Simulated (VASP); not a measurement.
# Ga3Ni2 (P-3m1) in VASP: notebook

Ga3Ni2 is run at these levels: PBEsol; tasks: single point, relaxation of cell and atoms.

Everything below comes from runs of VASP 6.6.1. Logs are shortened: lines on timing, memory, paths and dates and some standing lists are left out, and cuts for length are marked.

**1. The cell of the first run**

It takes space group P-3m1 (No. 164, trigonal). The conventional cell has a = 4.025 Å, b = 4.025 Å, c = 4.811 Å, α = 90.00°, β = 90.00°, γ = 120.00°. Within 3.2 Å of Ga (site symmetry -3m) lie 6 Ni at 2.42 Å and 6 Ga at 2.89 Å. Within 3.2 Å of Ga (site symmetry 3m) lie 5 Ni at 2.40 to 2.55 Å and 6 Ga at 2.69 to 2.89 Å. Within 3.2 Å of Ni (site symmetry 3m) lie 8 Ga at 2.40 to 2.55 Å and 3 Ni at 2.69 Å.

**2. Single point, PBEsol**

File INCAR:

```
PREC     = Accurate       # precision mode
ENCUT    = 520            # plane-wave cutoff, eV
EDIFF    = 1E-7           # SCF threshold, eV
ISMEAR   = 0              # smearing method
SIGMA    = 0.1            # smearing width, eV
LREAL    = False          # projectors in reciprocal space
LASPH    = True           # aspherical terms in the spheres
NELM     = 60             # most SCF steps
ALGO     = Normal         # electronic algorithm
ISIF     = 2              # what is computed and relaxed
LWAVE    = False          # write WAVECAR
LCHARG   = False          # write CHGCAR
GGA      = PS             # functional
NBANDS   = 38             # bands
```

File KPOINTS:

```
regular mesh
0
Gamma
  6 6 4
```

File POSCAR:

```
Ga3Ni2
1.0
    4.0245287367      0.0000000000      0.0000000000
   -2.0122643683      3.4853441242      0.0000000000
    0.0000000000      0.0000000000      4.8108024602
Ga Ni
3 2
Direct
    0.0000000000      0.0000000000      0.0000000000
    0.3333333333      0.6666666667      0.6411844659
    0.6666666667      0.3333333333      0.3588155341
    0.3333333333      0.6666666667      0.1413743877
    0.6666666667      0.3333333333      0.8586256123
```

Potentials or basis: VASP PAW PBE potentials, release 64 (Ga_d, Ni).

Run with:

```
$ cat potpaw_PBE.64/Ga_d/POTCAR potpaw_PBE.64/Ni/POTCAR > POTCAR
$ mpirun -np 1 vasp_std > vasp.out
```

OUTCAR:

```text
PREC = Accurate
   ENCUT = 520
   EDIFF = 1E-7
   ISMEAR = 0
   LREAL = False
   LASPH = True
   NELM = 60
   ISIF = 2
   GGA = PS

 ion  position               nearest neighbor table
   1  0.000  0.000  0.000-   4 2.42   5 2.42   4 2.42   5 2.42   5 2.42   4 2.42   2 2.89   3 2.89
                             2 2.89   3 2.89   2 2.89   3 2.89
   2  0.333  0.667  0.641-   4 2.40   4 2.41   5 2.55   5 2.55   5 2.55   3 2.69   3 2.69   3 2.69
                             1 2.89   1 2.89   1 2.89
   3  0.667  0.333  0.359-   5 2.40   5 2.41   4 2.55   4 2.55   4 2.55   2 2.69   2 2.69   2 2.69
                             1 2.89   1 2.89   1 2.89
   4  0.333  0.667  0.141-   2 2.40   2 2.41   1 2.42   1 2.42   1 2.42   3 2.55   3 2.55   3 2.55
                             5 2.69   5 2.69   5 2.69
   5  0.667  0.333  0.859-   3 2.40   3 2.41   1 2.42   1 2.42   1 2.42   2 2.55   2 2.55   2 2.55
                             4 2.69   4 2.69   4 2.69

  LATTYP: Found a hexagonal cell.
 ALAT       =     4.0245287367
 C/A-ratio  =     1.1953703837

  Lattice vectors:

 A1 = (   4.0245287367,   0.0000000000,   0.0000000000)
 A2 = (  -2.0122643683,   3.4853441242,   0.0000000000)
 A3 = (   0.0000000000,   0.0000000000,   4.8108024602)

Analysis of symmetry for initial positions (statically):
=====================================================================
 Subroutine PRICEL returns:
 Original cell was already a primitive cell.

 Routine SETGRP: Setting up the symmetry group for a
 hexagonal supercell.

 Subroutine GETGRP returns: Found 12 space group operations
 (whereof 12 operations were pure point group operations)
 out of a pool of 24 trial point group operations.

The static configuration has the point symmetry D_3d.

Analysis of symmetry for dynamics (positions and initial velocities):
=====================================================================
 Subroutine PRICEL returns:
 Original cell was already a primitive cell.

 Routine SETGRP: Setting up the symmetry group for a
 hexagonal supercell.

 Subroutine GETGRP returns: Found 12 space group operations
 (whereof 12 operations were pure point group operations)
 out of a pool of 24 trial point group operations.

The dynamic configuration has the point symmetry D_3d.

 Subroutine INISYM returns: Found 12 space group operations
 (whereof 12 operations are pure point group operations),
 and found     1 'primitive' translations

----------------------------------------------------------------------------------------

                                     Primitive cell
[... 99 lines left out ...]
   NSW    =      0    number of steps for IOM
   IBRION =     -1    ionic relax: 0-MD 1-quasi-New 2-CG
   NFREE  =      0    steps in history (QN), initial steepest desc. (CG)
   ISIF   =      2    stress and relaxation
   ISYM   =      2    0-nonsym 1-usesym 2-fastsym
   POTIM  = 0.5000    time-step for ionic-motion
   TEBEG  =    0.0;   TEEND  =   0.0 temperature during run
   PSTRESS=    0.0 pullay stress
   NELECT =      59.0000    total number of electrons
   NUPDOWN=      -1.0000    fix difference up-down
   EMIN   =  10.00;   EMAX   =-10.00  energy-range for DOS
   EFERMI =   0.00;   METHOD = LEGACY
   ISMEAR =     0;   SIGMA  =   0.10  broadening in eV -4-tet -1-fermi 0-gaus
   EFERMI_NEDOS =   21; number of points for ismear=-14 and -15
   IALGO  =     38    algorithm
   IMIX   =      4    mixing-type and parameters
     AMIX     =   0.40;   BMIX     =  1.00
     AMIX_MAG =   1.60;   BMIX_MAG =  1.00
  volume/ion in A,a.u.               =      13.50        91.08
  Fermi-wavevector in a.u.,A,eV,Ry     =   1.565427  2.958228 33.341907  2.450561
  Thomas-Fermi vector in A             =   2.667904
   LORBIT       =      0    0 simple, 1 ext, 2 COOP (PROOUT), +10 PAW based schemes
   GGA     = PS    functional components
   LHFCALC =     F    Hartree Fock is set to
   AEXX    =    0.0000 exact exchange contribution
   IVDW    =     0    specifies the selected vdW correction
   LEPSILON=     F    determine dielectric tensor
   LRPA    =     F    only Hartree local field effects (RPA)
 non-spin polarized calculation
 Gauss-broadening in eV      SIGMA  =   0.10
  energy-cutoff  :      520.00
  volume of cell :       67.48
 maximum number of plane-waves:      1847
 NGX is ok and might be reduce to    30
   NGX = 15   NGY = 15   NGZ = 17

 number of electron      58.9999951 magnetization

 Free energy of the ion-electron system (eV)
  ---------------------------------------------------
  ext. energy  EPLUGINS =         0.00000000
  ---------------------------------------------------
  free energy    TOTEN  =       -24.64447630 eV

  energy without entropy =      -24.64016099  energy(sigma->0) =      -24.64231864

 E-fermi :   8.0411     XC(G=0): -12.5268

 val. band max:        7.8126215178   @ k =   0.1667   0.1667   0.5000
 cond. band min:       8.0948299128   @ k =   0.3333   0.1667   0.5000
 fundamental gap:      0.2822083950
 Fermi energy:         8.0411103480

 k-point     1 :       0.0000    0.0000    0.0000
  band No.  band energies     occupation
      1      -7.1466      2.00000
      2      -7.1466      2.00000
      3      -7.0064      2.00000
      4      -6.9859      2.00000
      5      -6.9631      2.00000
      6      -6.9631      2.00000
[... 973 lines left out ...]
     37      15.8883      0.00000
     38      17.4912      0.00000

------------------------ aborting loop because EDIFF is reached ----------------------------------------

  FORCE on cell =-STRESS in cart. coord.  units (eV):
  Direction    XX          YY          ZZ          XY          YZ          ZX
  --------------------------------------------------------------------------------------
  -------------------------------------------------------------------------------------
  Total        0.1527882      0.1527882      0.2607208      0.0000000      0.0000000      0.0000000
  in kB        3.6276226      3.6276226      6.1902473      0.0000000      0.0000000      0.0000000
  external PRESSURE =       4.4818308 kB  Pullay stress =       0.0000000 kB

 VOLUME and BASIS-vectors are now :
 -----------------------------------------------------------------------------
  energy-cutoff  :      520.00
  volume of cell :       67.48
      direct lattice vectors                 reciprocal lattice vectors
     4.024528737  0.000000000  0.000000000     0.248476298  0.143457857  0.000000000
    -2.012264368  3.485344124  0.000000000     0.000000000  0.286915715  0.000000000
     0.000000000  0.000000000  4.810802460     0.000000000  0.000000000  0.207865529

 POSITION                                       TOTAL-FORCE (eV/Angst)
 -----------------------------------------------------------------------------------
      0.00000      0.00000      0.00000        -0.000000      0.000000      0.000000
     -0.00000      2.32356      3.08461         0.000000      0.000000     -0.050245
      2.01226      1.16178      1.72619        -0.000000      0.000000      0.050245
     -0.00000      2.32356      0.68012         0.000000     -0.000000      0.030996
      2.01226      1.16178      4.13068        -0.000000      0.000000     -0.030996
 -----------------------------------------------------------------------------------
    total drift:                               -0.000000      0.000000      0.000000

  FREE ENERGIE OF THE ION-ELECTRON SYSTEM (eV)
  ---------------------------------------------------
  free  energy   TOTEN  =       -24.6444762958 eV

  energy  without entropy=      -24.6401609878  energy(sigma->0) =      -24.64231864
```

OSZICAR:

```text
N       E                     dE             d eps       ncg     rms          rms(c)
DAV:   1     0.428393677619E+03    0.42839E+03   -0.27568E+04  1998   0.291E+03
DAV:   2     0.323571233312E+02   -0.39604E+03   -0.38041E+03  1824   0.551E+02
DAV:   3    -0.252250249333E+02   -0.57582E+02   -0.56402E+02  1914   0.179E+02
DAV:   4    -0.271244056057E+02   -0.18994E+01   -0.18912E+01  2166   0.379E+01
DAV:   5    -0.271719068700E+02   -0.47501E-01   -0.47487E-01  2444   0.555E+00    0.156E+01
DAV:   6    -0.303472426005E+02   -0.31753E+01   -0.40381E+01  2198   0.747E+01    0.204E+01
DAV:   7    -0.246962718123E+02    0.56510E+01   -0.15346E+01  2186   0.555E+01    0.196E+00
DAV:   8    -0.247110722974E+02   -0.14800E-01   -0.17262E+00  2330   0.118E+01    0.265E+00
DAV:   9    -0.246452397544E+02    0.65833E-01   -0.43223E-01  2008   0.831E+00    0.370E-01
DAV:  10    -0.246442523985E+02    0.98736E-03   -0.27482E-02  2148   0.222E+00    0.134E-01
DAV:  11    -0.246444625922E+02   -0.21019E-03   -0.37912E-03  2518   0.989E-01    0.874E-02
DAV:  12    -0.246444661189E+02   -0.35267E-05   -0.41212E-04  2416   0.546E-01    0.430E-02
DAV:  13    -0.246444765297E+02   -0.10411E-04   -0.18669E-04  2306   0.125E-01    0.156E-02
DAV:  14    -0.246444765763E+02   -0.46575E-07   -0.12645E-05  2330   0.677E-02    0.514E-03
DAV:  15    -0.246444764872E+02    0.89054E-07   -0.29979E-06  2330   0.196E-02    0.209E-03
DAV:  16    -0.246444763357E+02    0.15150E-06   -0.46132E-07  1924   0.144E-02    0.671E-04
DAV:  17    -0.246444762958E+02    0.39956E-07   -0.12927E-07  1236   0.735E-03
   1 F= -.24644476E+02 E0= -.24642319E+02  d E =-.431531E-02
```

stdout:

```text
POSCAR found type information on POSCAR GaNi
 POSCAR found :  2 types and       5 ions
 scaLAPACK will be used
 -----------------------------------------------------------------------------
|                                                                             |
|                                                                             |
|     You enforced a specific xc type in the INCAR file but a different       |
|     I HOPE YOU KNOW WHAT YOU ARE DOING!                                     |
|                                                                             |
 -----------------------------------------------------------------------------

 LDA part: xc-table for (Slater+PW92), standard interpolation
 POSCAR, INCAR and KPOINTS ok, starting setup
 FFT: planning ... GRIDC
 FFT: planning ... GRID_SOFT
 FFT: planning ... GRID
 WAVECAR not read
 entering main loop
```

Wall time 68 s (1 thread of Intel Xeon Platinum 8259CL at 2.50GHz (Skylake/Cascade Lake), shared host); peak memory 0.2 GiB.

Results:

* Free energy: -24.6445 eV
* Pressure: 0.4 GPa
* Largest force: 0.050 eV/Å
* Band gap on the k mesh: zero (an odd number of electrons rules out a gap without spin polarisation)

Forces in eV/Å, atoms in the order of the input:
```
Ga   0.000  0.000  0.000
Ga   0.000  0.000 -0.050
Ga   0.000  0.000  0.050
Ni   0.000  0.000  0.031
Ni   0.000  0.000 -0.031
```

Caveat: the PAW data sets were made with another functional, which shifts forces and pressure a little. Spin polarisation is off, so any magnetic state and its effect on volume and gap are missing.

**3. Relaxation of cell and atoms, PBEsol**

This run uses another cell than the first one, of 13.89 Å³/atom.

File INCAR:

```
SYSTEM = Ga3Ni2
ALGO = Normal
EDIFF = 1E-7
EDIFFG = -0.05
ENCUT = 600
GGA = PS
IBRION = 2
ISIF = 3
ISMEAR = 0
LASPH = .True.
LCHARG = .False.
LREAL = .False.
LWAVE = .False.
NELM = 100
NSW = 100
PREC = Accurate
SIGMA = 0.1
```

File KPOINTS:

```
k-points
0
Gamma
  6 6 4
  0 0 0
```

File POSCAR:

```
Ga3Ni2
1.0
    4.0499987506      0.0000000000      0.0000000000
   -2.0249993753      3.5074018033      0.0000000000
    0.0000000000      0.0000000000      4.8900000000
Ga Ni
3 2
Direct
    0.0000000000      0.0000000000      0.0000000000
    0.3333333333      0.6666666667      0.6250000000
    0.6666666667      0.3333333333      0.3750000000
    0.3333333333      0.6666666667      0.1380000000
    0.6666666667      0.3333333333      0.8620000000
```

Potentials or basis: VASP PAW PBE potentials, release 64 (Ga_d, Ni).

Run with:

```
$ cat potpaw_PBE.64/Ga_d/POTCAR potpaw_PBE.64/Ni/POTCAR > POTCAR
$ mpirun -np 1 vasp_std > vasp.out
```

It took 5 min on 1 thread of Intel Xeon Platinum 8259CL at 2.50GHz (Skylake/Cascade Lake), shared host; peak memory 0.24 GiB.

Results (log left out):

```
Free energy                           : -24.6447 eV
Relaxed volume                        : 13.58 Å³/atom
Relaxed cell                          : a = 4.032 Å, b = 4.032 Å, c = 4.822 Å, α = 90.00°, β = 90.00°, γ = 120.00°
Space group after relaxing (to 0.1 Å) : P-3m1 (No. 164)
Energy gained by relaxing             : 17.5 meV/atom
Ionic steps                           : 7
Pressure after relaxing               : -0.5 GPa
Largest force after relaxing          : 0.041 eV/Å
Band gap on the k mesh                : zero (an odd number of electrons rules out a gap without spin polarisation)
```

Forces on the atoms (eV/Å):
```
Ga   0.000  0.000  0.000
Ga   0.000  0.000  0.041
Ga   0.000  0.000 -0.041
Ni   0.000  0.000  0.003
Ni   0.000  0.000 -0.003
```

Step by step:
| step | energy change (eV) | largest force (eV/Å) | pressure (GPa) | volume (Å³) |
| --- | --- | --- | --- | --- |
| 1 | 0.0000 | 0.8458 | -3.50 | 69.46 |
| 2 | -0.0632 | 0.3105 | 2.82 | 66.45 |
| 3 | -0.0654 | 0.4078 | 1.77 | 66.90 |
| 4 | -0.0826 | 0.2003 | 0.19 | 67.65 |
| 5 | -0.0828 | 0.2142 | -0.03 | 67.75 |
| 6 | -0.0863 | 0.1041 | -0.31 | 67.82 |
| 7 | -0.0874 | 0.0410 | -0.54 | 67.88 |

Final structure:
```
Ga Ni
1.0
     4.03191    0.00000    0.00000
    -2.01596    3.49174    0.00000
     0.00000    0.00000    4.82166
Ga Ni
3 2
Direct
  0.00000 0.00000 0.00000
  0.33333 0.66667 0.63973
  0.66667 0.33333 0.36027
  0.33333 0.66667 0.14098
  0.66667 0.33333 0.85902
```

Levels at points of the mesh, in eV from the Fermi level:
```tsv
k point	band 26	band 27	band 28	band 29	band 30	band 31	band 32	band 33	band 34	band 35
(0.00, 0.00, 0.00)	-1.68	-1.49	-1.17	1.25	1.25	2.92	3.02	3.13	3.13	6.18
(0.50, 0.00, 0.00)	-2.28	-1.88	-1.57	-1.54	-1.43	0.97	1.15	3.06	5.31	5.60
(0.00, 0.00, 0.50)	-1.76	-1.76	1.48	2.57	2.57	3.49	3.84	3.84	3.86	3.86
(0.50, 0.00, 0.50)	-1.91	-1.70	-1.65	-1.17	-0.38	1.30	1.55	2.63	6.73	7.46
```

Caveat: the PAW data sets were made with another functional, which shifts forces and pressure a little; the relaxation stopped at a loose force limit of 0.05 eV/Å, so its end isn't a converged minimum. Spin polarisation is off, so any magnetic state and its effect on volume and gap are missing.

The gap in the log of VASP goes by the Fermi energy; the results here count the filled bands.